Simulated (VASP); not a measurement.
Input of a VASP 6.6.1 run:

File INCAR:

```
PREC = Accurate
ENCUT = 500
EDIFF = 1E-6
ISMEAR = 0
SIGMA = 0.1
LREAL = False
LASPH = True
NELM = 100
ALGO = Normal
ISIF = 2
LWAVE = False
LCHARG = False
ISPIN = 2
MAGMOM = 0 0 2 0 0 0 0
LORBIT = 11
LMAXMIX = 4
GGA = PE
NBANDS = 32
```

File KPOINTS:

```
regular mesh
0
Gamma
  7 7 7
```

The input POSCAR:

```
Ga2CoS4
1.0
   -2.6459940000      2.6459940000      5.2568550000
    2.6459940000     -2.6459940000      5.2568550000
    2.6459940000      2.6459940000     -5.2568550000
Ga Co S
2 1 4
Direct
    0.2500000000      0.7500000000      0.5000000000
    0.5000000000      0.5000000000      0.0000000000
    0.0000000000      0.0000000000      0.0000000000
    0.6328080000      0.1251310000      0.0114710000
    0.3786630000      0.3671920000      0.4923230000
    0.8748690000      0.8863400000      0.5076770000
    0.1136600000      0.6213370000      0.9885290000
```

Potentials or basis: VASP PAW PBE potentials, release 64 (Ga, Co, S).

Launch:

```bash
$ cat potpaw_PBE.64/Ga/POTCAR potpaw_PBE.64/Co/POTCAR potpaw_PBE.64/S/POTCAR > POTCAR
$ mpirun -np 1 vasp_std > vasp.out
```

What does it give for the site moments?

Ga +0.02, +0.03; Co +2.21; S +0.09 μB.

What does it give for the largest force?

0.126 eV/Å.

What does it give for the net moment?

3.00 μB per cell.

Forces in eV/Å, atoms in the order of the input:
```
Ga   0.000  0.000  0.000
Ga   0.000  0.000  0.000
Co   0.000  0.000  0.000
S    0.018  0.124 -0.005
S   -0.124  0.018  0.005
S    0.124 -0.018  0.005
S   -0.018 -0.124 -0.005
```

Caveat: a cell with one magnetic atom can't hold antiferromagnetic order, which such compounds often take.

Cost: the PBE single point behind this (7 atoms in its input) took 5.4 min (wall time) on one MPI rank of Intel Xeon 6975P-C (Granite Rapids). The host was shared, so the time is rough.
